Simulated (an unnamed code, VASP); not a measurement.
# Al36Ga12HN48 (H transfer from N to N): VASP beside the unnamed code, part 2 of 3

Aim: how closely do two programs agree when they are given the same cell, functional and k mesh? Of the first pair: The cell is taken from a series of runs on this material, whose earlier steps may have relaxed, scaled, displaced or heated it; both programs get it as it stands.

VASP 6.6.1 and the unnamed code.

So far. Step 3 (VASP: single point, r2SCAN): The run ends at a pressure of -1.58 GPa, with forces up to 0.48 eV/Å.

## (4) Comparison

Known differences besides the potentials themselves: VASP keeps PBE cores, the unnamed code makes them for the functional; fixed occupations in the unnamed code, narrow Gaussian smearing in VASP; the cutoff is 500 eV in the unnamed code and 580 eV in VASP (PREC = Accurate, projectors in real space). Total energies have different zeros and are not compared.

Compared:

```csv
quantity,unnamed code,VASP,difference
gap on the k mesh (eV),4.949,4.960,-0.011
```

Forces on 9 of the 97 atoms, those with the largest forces and the largest differences (eV/Å; atoms numbered as in POSCAR):

```
atom       unnamed x, y, z          VASP x, y, z
 N55   0.037, 0.002, 0.069   0.089, 0.000, 0.146
 N59   0.488, 0.000, 0.019  0.437, -0.001, 0.109
 N63  0.036, -0.001, 0.067  0.088, -0.002, 0.143
 N71  0.037, -0.008, 0.069  0.089, -0.007, 0.145
 N75   0.037, 0.019, 0.039   0.087, 0.013, 0.129
 N79  0.030, -0.001, 0.072  0.080, -0.004, 0.147
 N91  0.038, -0.021, 0.038  0.088, -0.016, 0.129
 N95  0.030, -0.003, 0.072  0.080, -0.001, 0.147
 H97  -0.571, 0.002, 0.046  -0.483, 0.002, 0.041
```

The forces differ by 30 meV/Å r.m.s., which is 47.3 % of the r.m.s. force of 0.063 eV/Å (both taken over all components). A gap on the mesh is an upper bound, since the band edges may lie between its points. VASP's last cycles still show a density residual of 1e-02, so its state may not be settled. The cell carries a charge of +1 e against a uniform background, so its pressure also hangs on how the neutralising background is counted, and in a defect's cell a gap may be the spacing between its levels.

## (5) the unnamed code: relaxation, PBEsol

The two programs are compared at the cell with which this relaxation starts, whose forces are those of its first step.

The structure compared here is the start of the unnamed-code relaxation; VASP solves that cell, so the two are compared at the walk's first step.

input.yaml reads:

```yaml
crystal:
  lattice:
    - [10.08692303, 0.0, 0.00025291]
    - [0.0, 9.39015873, 0.0]
    - [-0.00644803, 0.0, 10.83602103]
  atoms:
    - { symbol: Al, position: [0.25011431, 0.16666667, 0.08366544] }
    - { symbol: Al, position: [0.00045971, 0.16666667, 0.41740264] }
    - { symbol: Al, position: [0.00054365, 0.0, 0.16584605] }
    - { symbol: Ga, position: [0.24970977, 0.0, 0.33310103] }
    - { symbol: "N", position: [0.05558724, 0.0, 0.33316332] }
    - { symbol: "N", position: [0.06122767, 0.16666667, 0.08357752] }
    - { symbol: "N", position: [0.31256197, 0.16666667, 0.4200968] }
    - { symbol: "N", position: [0.31159519, 0.0, 0.16314769] }
    - { symbol: Al, position: [0.25011431, 0.16666667, 0.58366544] }
    - { symbol: Al, position: [0.00045971, 0.16666667, 0.91740264] }
    - { symbol: Al, position: [0.00054365, 0.0, 0.66584605] }
    - { symbol: Ga, position: [0.24970977, 0.0, 0.83310103] }
    - { symbol: "N", position: [0.05558724, 0.0, 0.83316332] }
    - { symbol: "N", position: [0.06122767, 0.16666667, 0.58357752] }
    - { symbol: "N", position: [0.31256197, 0.16666667, 0.9200968] }
    - { symbol: "N", position: [0.31159519, 0.0, 0.66314769] }
    - { symbol: Al, position: [0.25011431, 0.5, 0.08366544] }
    - { symbol: Al, position: [0.00045971, 0.5, 0.41740264] }
    - { symbol: Al, position: [0.00054365, 0.33333333, 0.16584605] }
    - { symbol: Ga, position: [0.24970977, 0.33333333, 0.33310103] }
    - { symbol: "N", position: [0.05558724, 0.33333333, 0.33316332] }
    - { symbol: "N", position: [0.06122767, 0.5, 0.08357752] }
    - { symbol: "N", position: [0.31256197, 0.5, 0.4200968] }
    - { symbol: "N", position: [0.31159519, 0.33333333, 0.16314769] }
    - { symbol: Al, position: [0.25011431, 0.5, 0.58366544] }
    - { symbol: Al, position: [0.00045971, 0.5, 0.91740264] }
    - { symbol: Al, position: [0.00054365, 0.33333333, 0.66584605] }
    - { symbol: Ga, position: [0.24970977, 0.33333333, 0.83310103] }
    - { symbol: "N", position: [0.05558724, 0.33333333, 0.83316332] }
    - { symbol: "N", position: [0.06122767, 0.5, 0.58357752] }
    - { symbol: "N", position: [0.31256197, 0.5, 0.9200968] }
    - { symbol: "N", position: [0.31159519, 0.33333333, 0.66314769] }
    - { symbol: Al, position: [0.25011431, 0.83333333, 0.08366544] }
    - { symbol: Al, position: [0.00045971, 0.83333333, 0.41740264] }
    - { symbol: Al, position: [0.00054365, 0.66666667, 0.16584605] }
    - { symbol: Ga, position: [0.24970977, 0.66666667, 0.33310103] }
    - { symbol: "N", position: [0.05558724, 0.66666667, 0.33316332] }
    - { symbol: "N", position: [0.06122767, 0.83333333, 0.08357752] }
    - { symbol: "N", position: [0.31256197, 0.83333333, 0.4200968] }
    - { symbol: "N", position: [0.31159519, 0.66666667, 0.16314769] }
    - { symbol: Al, position: [0.25011431, 0.83333333, 0.58366544] }
    - { symbol: Al, position: [0.00045971, 0.83333333, 0.91740264] }
    - { symbol: Al, position: [0.00054365, 0.66666667, 0.66584605] }
    - { symbol: Ga, position: [0.24970977, 0.66666667, 0.83310103] }
    - { symbol: "N", position: [0.05558724, 0.66666667, 0.83316332] }
    - { symbol: "N", position: [0.06122767, 0.83333333, 0.58357752] }
    - { symbol: "N", position: [0.31256197, 0.83333333, 0.9200968] }
    - { symbol: "N", position: [0.31159519, 0.66666667, 0.66314769] }
    - { symbol: Al, position: [0.75011431, 0.16666667, 0.08366544] }
    - { symbol: Al, position: [0.50045971, 0.16666667, 0.41740264] }
    - { symbol: Al, position: [0.50054365, 0.0, 0.16584605] }
    - { symbol: Ga, position: [0.74970977, 0.0, 0.33310103] }
    - { symbol: "N", position: [0.55558724, 0.0, 0.33316332] }
    - { symbol: "N", position: [0.56122767, 0.16666667, 0.08357752] }
    - { symbol: "N", position: [0.81256197, 0.16666667, 0.4200968] }
    - { symbol: "N", position: [0.81159519, 0.0, 0.16314769] }
    - { symbol: Al, position: [0.75011431, 0.16666667, 0.58366544] }
    - { symbol: Al, position: [0.50045971, 0.16666667, 0.91740264] }
    - { symbol: Al, position: [0.50054365, 0.0, 0.66584605] }
    - { symbol: Ga, position: [0.74970977, 0.0, 0.83310103] }
    - { symbol: "N", position: [0.55558724, 0.0, 0.83316332] }
    - { symbol: "N", position: [0.56122767, 0.16666667, 0.58357752] }
    - { symbol: "N", position: [0.81256197, 0.16666667, 0.9200968] }
    - { symbol: "N", position: [0.81159519, 0.0, 0.66314769] }
    - { symbol: Al, position: [0.75011431, 0.5, 0.08366544] }
    - { symbol: Al, position: [0.50045971, 0.5, 0.41740264] }
    - { symbol: Al, position: [0.50054365, 0.33333333, 0.16584605] }
    - { symbol: Ga, position: [0.74970977, 0.33333333, 0.33310103] }
    - { symbol: "N", position: [0.55558724, 0.33333333, 0.33316332] }
    - { symbol: "N", position: [0.56122767, 0.5, 0.08357752] }
    - { symbol: "N", position: [0.81256197, 0.5, 0.4200968] }
    - { symbol: "N", position: [0.81159519, 0.33333333, 0.16314769] }
    - { symbol: Al, position: [0.75011431, 0.5, 0.58366544] }
    - { symbol: Al, position: [0.50045971, 0.5, 0.91740264] }
    - { symbol: Al, position: [0.50054365, 0.33333333, 0.66584605] }
    - { symbol: Ga, position: [0.74970977, 0.33333333, 0.83310103] }
    - { symbol: "N", position: [0.55558724, 0.33333333, 0.83316332] }
    - { symbol: "N", position: [0.56122767, 0.5, 0.58357752] }
    - { symbol: "N", position: [0.81256197, 0.5, 0.9200968] }
    - { symbol: "N", position: [0.81159519, 0.33333333, 0.66314769] }
    - { symbol: Al, position: [0.75011431, 0.83333333, 0.08366544] }
    - { symbol: Al, position: [0.50045971, 0.83333333, 0.41740264] }
    - { symbol: Al, position: [0.50054365, 0.66666667, 0.16584605] }
    - { symbol: Ga, position: [0.74970977, 0.66666667, 0.33310103] }
    - { symbol: "N", position: [0.55558724, 0.66666667, 0.33316332] }
    - { symbol: "N", position: [0.56122767, 0.83333333, 0.08357752] }
    - { symbol: "N", position: [0.81256197, 0.83333333, 0.4200968] }
    - { symbol: "N", position: [0.81159519, 0.66666667, 0.16314769] }
    - { symbol: Al, position: [0.75011431, 0.83333333, 0.58366544] }
    - { symbol: Al, position: [0.50045971, 0.83333333, 0.91740264] }
    - { symbol: Al, position: [0.50054365, 0.66666667, 0.66584605] }
    - { symbol: Ga, position: [0.74970977, 0.66666667, 0.83310103] }
    - { symbol: "N", position: [0.55558724, 0.66666667, 0.83316332] }
    - { symbol: "N", position: [0.56122767, 0.83333333, 0.58357752] }
    - { symbol: "N", position: [0.81256197, 0.83333333, 0.9200968] }
    - { symbol: "N", position: [0.81159519, 0.66666667, 0.66314769] }
    - { symbol: H, position: [0.477708, 0.5, 0.528743] }
basis:
  ecutwfc: 420
  xc_grid: 2
hamiltonian:
  xc: pbesol
kpoints:
  mp_grid: { grid: [1, 1, 1], shift: [0.25, 0.25, 0.25] }
magnetization:
  spin_polarized: true
  initial_magnetization: 1
  spin_locking: { lock_magnetization: hard }
scf:
  occupations: { method: fixed }
  max_iter: 120
output:
  forces: true
relax:
  f_tol: 0.02
  max_steps: 70
  random_displacement: { amplitude: 0.03, seed: 1309 }
```

Started as:

```
> dft run input.yaml --threads 32 --pin off --max-ram 84787MiB --backend cuda --events-out ev --progress --plain --runs-dir out --max-vram 78GiB
```

Numbers of over 12 decimals in the logs are rounded to 6 here.

Log:

```text
[...]
Crystal: 97 atoms, lattice volume = 1026.364 Å³
Basis set: ecut = 420 eV, 20007 PW (Γ), exchange–correlation on 144×128×150 points (8 copies of the dense FFT grid, shifted against one another)
Bands: 350, of which v1, the nominal top of the filled ones, is band 253 counted from 1 (252 counted from 0)
Symmetry: 1 space group operations
k-points: 1
[...]
Starting moments: Σ|m| = 1 μB on 97 of 97 sites
[...]
- { symbol: Ga, position: [0.751003, 0.668248, 0.331568] }
[...]
- { symbol: Al, position: [0.751280, 0.834597, 0.582806] }
    - { symbol: Al, position: [0.500218, 0.834961, 0.918821] }
    - { symbol: Al, position: [0.501169, 0.678946, 0.672089] }
    - { symbol: Ga, position: [0.750665, 0.666802, 0.834541] }
    - { symbol: N, position: [0.556101, 0.667548, 0.835353] }
    - { symbol: N, position: [0.562403, 0.835104, 0.582702] }
    - { symbol: N, position: [0.813100, 0.833585, 0.919926] }
    - { symbol: N, position: [0.809045, 0.666466, 0.662636] }
    - { symbol: H, position: [0.452306, 0.500947, 0.578501] }
[key lines of the parts left out:]
SCF converged after 6 iterations
```

Elapsed: 8.4 s, on 1 × NVIDIA GB200 (shared by up to 2 runs) with 32 threads of Arm Neoverse V2, shared host; peak memory 1.5 GiB.

## (6) VASP: single point, PBEsol, start cell, pair 2

The same cell, functional and mesh now go to VASP, with its own data sets.

INCAR reads:

```
SYSTEM = Al36Ga12HN48
PREC = Accurate
ENCUT = 520
EDIFF = 1E-06
NELM = 200
ISMEAR = 0
SIGMA = 0.01
LREAL = Auto
ALGO = Normal
GGA = PS
NBANDS = 320
ISPIN = 2
MAGMOM = 0 0 0 0 0 0 0 0 0 0 0 0 0 0 0 0 0 0 0 0 0 0 0 0 0 0 0 0 0 0 0 0 0 0 0 0 0 0 0 0 0 0 0 0 0 0 0 0 0.01 0.01 0.01 0.01 0.01 0.01 0.01 0.01 0.01 0.01 0.02 0.01 0.01 0.01 0.01 0.01 0.01 0.01 0.01 0.01 0.01 0.01 0.01 0.01 0.01 0.01 0.01 0.01 0.01 0.01 0.01 0.01 0.01 0.01 0.01 0.01 0.01 0.01 0.01 0.01 0.01 0.01 0.01 0.01 0.01 0.01 0.01 0.01 0
LORBIT = 11
LWAVE = .FALSE.
LCHARG = .FALSE.
ISIF = 2
ISYM = 0
NUPDOWN = 1
LASPH = .TRUE.
GGA_COMPAT = .FALSE.
NCORE = 2
```

POSCAR reads:

```
Al36Ga12HN48
1.0
   10.0869230277      0.0000000000      0.0002529055
    0.0000000000      9.3901587298      0.0000000000
   -0.0064480299      0.0000000000     10.8360210313
Al Ga N H
36 12 48 1
Direct
    0.2504480237      0.1685058842      0.0859079784
    0.9996377447      0.1693374996      0.4160897324
[... 1 atom line left out ...]
    0.2476338198      0.1682062088      0.5844078148
[... 2 atom lines left out ...]
    0.2495456502      0.4972789209      0.0823144294
    0.9996122838      0.5018312401      0.4195291874
[... 1 atom line left out ...]
    0.2490776274      0.5029643413      0.5840319051
[... 5 atom lines left out ...]
    0.2513500898      0.8353871565      0.5818845694
[... 3 atom lines left out ...]
    0.5000435582      0.1693390970      0.4188692993
[... 1 atom line left out ...]
    0.7518540767      0.1644725126      0.5848607929
[... 3 atom lines left out ...]
    0.4982530972      0.5020836320      0.4169706736
    0.5032705439      0.3321173890      0.1655138648
    0.7498610727      0.4993665320      0.5863685884
    0.5018748790      0.5009234812      0.9197031867
    0.4995393158      0.3325591281      0.6683635666
[... 1 atom line left out ...]
    0.4988757312      0.8344807820      0.4195236257
    0.4991250168      0.6645407367      0.1674349619
    0.7479549088      0.8318604855      0.5850769226
[... 1 atom line left out ...]
    0.4982013456      0.6682882772      0.6668121981
[... 2 atom lines left out ...]
    0.2511248410      0.3313121843      0.3314099778
    0.2473080859      0.3351512036      0.8335300779
    0.2484654125      0.6680173552      0.3308747880
    0.2498441240      0.6654946077      0.8356735177
[... 2 atom lines left out ...]
    0.7516906865      0.3335824335      0.3351558550
[... 1 atom line left out ...]
    0.7468506524      0.6659424169      0.3326664933
[... 3 atom lines left out ...]
    0.3146796070      0.1685066297      0.4212099997
[... 5 atom lines left out ...]
    0.0538052838      0.3311575544      0.3343279218
[... 1 atom line left out ...]
    0.3126117187      0.4984013726      0.4177002726
    0.3145125716      0.3330573093      0.1636315999
[... 1 atom line left out ...]
    0.0618336499      0.5023801126      0.5853364758
    0.3114419016      0.5025579584      0.9188061011
    0.3140383621      0.3317690456      0.6623396685
    0.0580684738      0.6673674195      0.3317641507
[... 1 atom line left out ...]
    0.3120029997      0.8302605126      0.4195456136
    0.3124113526      0.6695634420      0.1622614043
[... 3 atom lines left out ...]
    0.3127114717      0.6652549951      0.6654040162
[... 5 atom lines left out ...]
    0.5624835567      0.1694905321      0.5830216393
[... 2 atom lines left out ...]
    0.5534869054      0.3342429122      0.3349569007
    0.5608399711      0.4971487846      0.0847731061
    0.8116664113      0.4969785000      0.4197584807
[... 1 atom line left out ...]
    0.5547580071      0.3353453430      0.8311556126
    0.5588920745      0.5005716235      0.5819353465
[... 1 atom line left out ...]
    0.8113372662      0.3302107120      0.6626138679
    0.5556055035      0.6698589642      0.3332719154
[... 3 atom lines left out ...]
    0.5533977567      0.6672204571      0.8313509190
    0.5601701218      0.8361182410      0.5826432333
[... 1 atom line left out ...]
    0.8098877013      0.6690449204      0.6622028653
    0.4768744641      0.4975995757      0.5303965708
```

KPOINTS reads:

```
Points of the shifted mesh
1
Reciprocal
 0.2500000000  0.2500000000  0.2500000000 1
```

The projector-augmented-wave data sets are Al, Ga_d, N and H (PBE family, release 64).

Started as:

```
> mpirun -np 8 vasp_std
```

Log:

```text
[banner, memory and clock lines left out]
running    8 mpi-ranks, on    1 nodes
[...]
[... a notice as in an earlier step ...]

 LDA part: xc-table for (Slater+PW92), standard interpolation
 POSCAR, INCAR and KPOINTS ok, starting setup
[...]
entering main loop
       N       E                     dE             d eps       ncg     rms          rms(c)
DAV:   1     0.728292593274E+04    0.72829E+04   -0.18343E+05  1280   0.199E+03
DAV:   2     0.128030616329E+04   -0.60026E+04   -0.56315E+04  1344   0.587E+02
DAV:   3    -0.587692259626E+03   -0.18680E+04   -0.17328E+04  1776   0.247E+02
DAV:   4    -0.811303965980E+03   -0.22361E+03   -0.22070E+03  1872   0.909E+01
[...]
DAV:  16    -0.716778027852E+03   -0.43723E-05   -0.69810E-05  2064   0.556E-02    0.125E-02
DAV:  17    -0.716778033589E+03   -0.57371E-05   -0.54821E-05  1456   0.236E-02    0.855E-03
DAV:  18    -0.716778033557E+03    0.32313E-07   -0.73861E-06  1088   0.228E-02
   1 F= -.71677803E+03 E0= -.71677803E+03  d E =-.569121E-32  mag=     1.0000
```

Parts of OUTCAR (step 6):

```text
  FREE ENERGIE OF THE ION-ELECTRON SYSTEM (eV)
  ---------------------------------------------------
  free  energy   TOTEN  =      -716.7780335571 eV

  energy  without entropy=     -716.7780335571  energy(sigma->0) =     -716.77803356

 magnetization (x)
# of ion       s       p       d       tot
------------------------------------------
    1        0.001   0.000   0.000   0.001
    2        0.001   0.000   0.000   0.001
    3        0.000   0.000   0.000   0.001
    4        0.001   0.000   0.000   0.001
    5        0.000   0.000   0.000   0.000
    6        0.000  -0.000   0.000   0.000
    7        0.001   0.000   0.000   0.001
    8        0.000  -0.000   0.000   0.000
    9        0.000   0.000   0.000   0.001
   10        0.000   0.000   0.000   0.000
   11        0.001  -0.000   0.000   0.001
   12        0.001   0.001   0.000   0.002
   13        0.001   0.000   0.000   0.001
[...]
--------------------------------------------------
tot          0.333   0.190   0.002   0.525
```

The run ends at a pressure of 2.18 GPa, with forces up to 12 eV/Å.

## (7) Comparison

What differs besides the data sets and the points named for the pairs above, as far as they apply: VASP starts from the moments at which the unnamed code ended; the cutoff is 420 eV in the unnamed code and 520 eV in VASP (PREC = Accurate, projectors in real space); the unnamed code makes its cores anew for this functional, VASP keeps those of its PBE data sets. Total energies have different zeros and are not compared.

Forces on 8 of the 97 atoms, those with the largest forces and the largest differences (eV/Å; atoms numbered as in POSCAR):

| atom | unnamed code x, y, z | VASP x, y, z |
| --- | --- | --- |
| Al23 | -0.481, 0.237, -1.018 | -0.482, 0.250, -1.024 |
| Al26 | 1.751, 0.325, -12.199 | 1.753, 0.327, -12.193 |
| Al28 | 1.622, -0.113, -0.446 | 1.593, -0.114, -0.438 |
| Al30 | -0.104, -1.551, 0.457 | -0.097, -1.534, 0.443 |
| Al36 | -0.094, 1.448, 0.654 | -0.086, 1.433, 0.636 |
| N59 | -0.093, 0.365, 0.604 | -0.135, 0.359, 0.581 |
| N86 | 2.329, 0.113, 2.280 | 2.457, 0.111, 2.369 |
| H97 | -4.271, -0.360, 8.098 | -4.372, -0.358, 8.038 |

The forces differ by 14 meV/Å r.m.s., which is 1.3 % of the r.m.s. force of 1.010 eV/Å (both taken over all components). Moments aren't recorded for both runs of this pair, so they may hold unlike magnetic states.

## (8) the unnamed code: relaxation, PBEsol

This run makes the geometry at which the two programs are then compared.

The structure compared here is the end of the unnamed-code relaxation.

This is the run of step 5 again, met here at its other cell.

(Continued in part 3 of 3.)

[Lines on the potential files, build, host, timing and source positions are cut from VASP's logs without a mark.]

[Logs are printed without paths, hosts, clocks, repeated set-up lines and the standing remarks that a program may print on its own settings, such as how far it seeks lower states.]

[Hosts, paths, dates, database ids (printed as entryN), source tags and the programs' standing remarks are cut or masked in the printed files.]

[VASP runs that did not converge can be left out without a line of their own.]
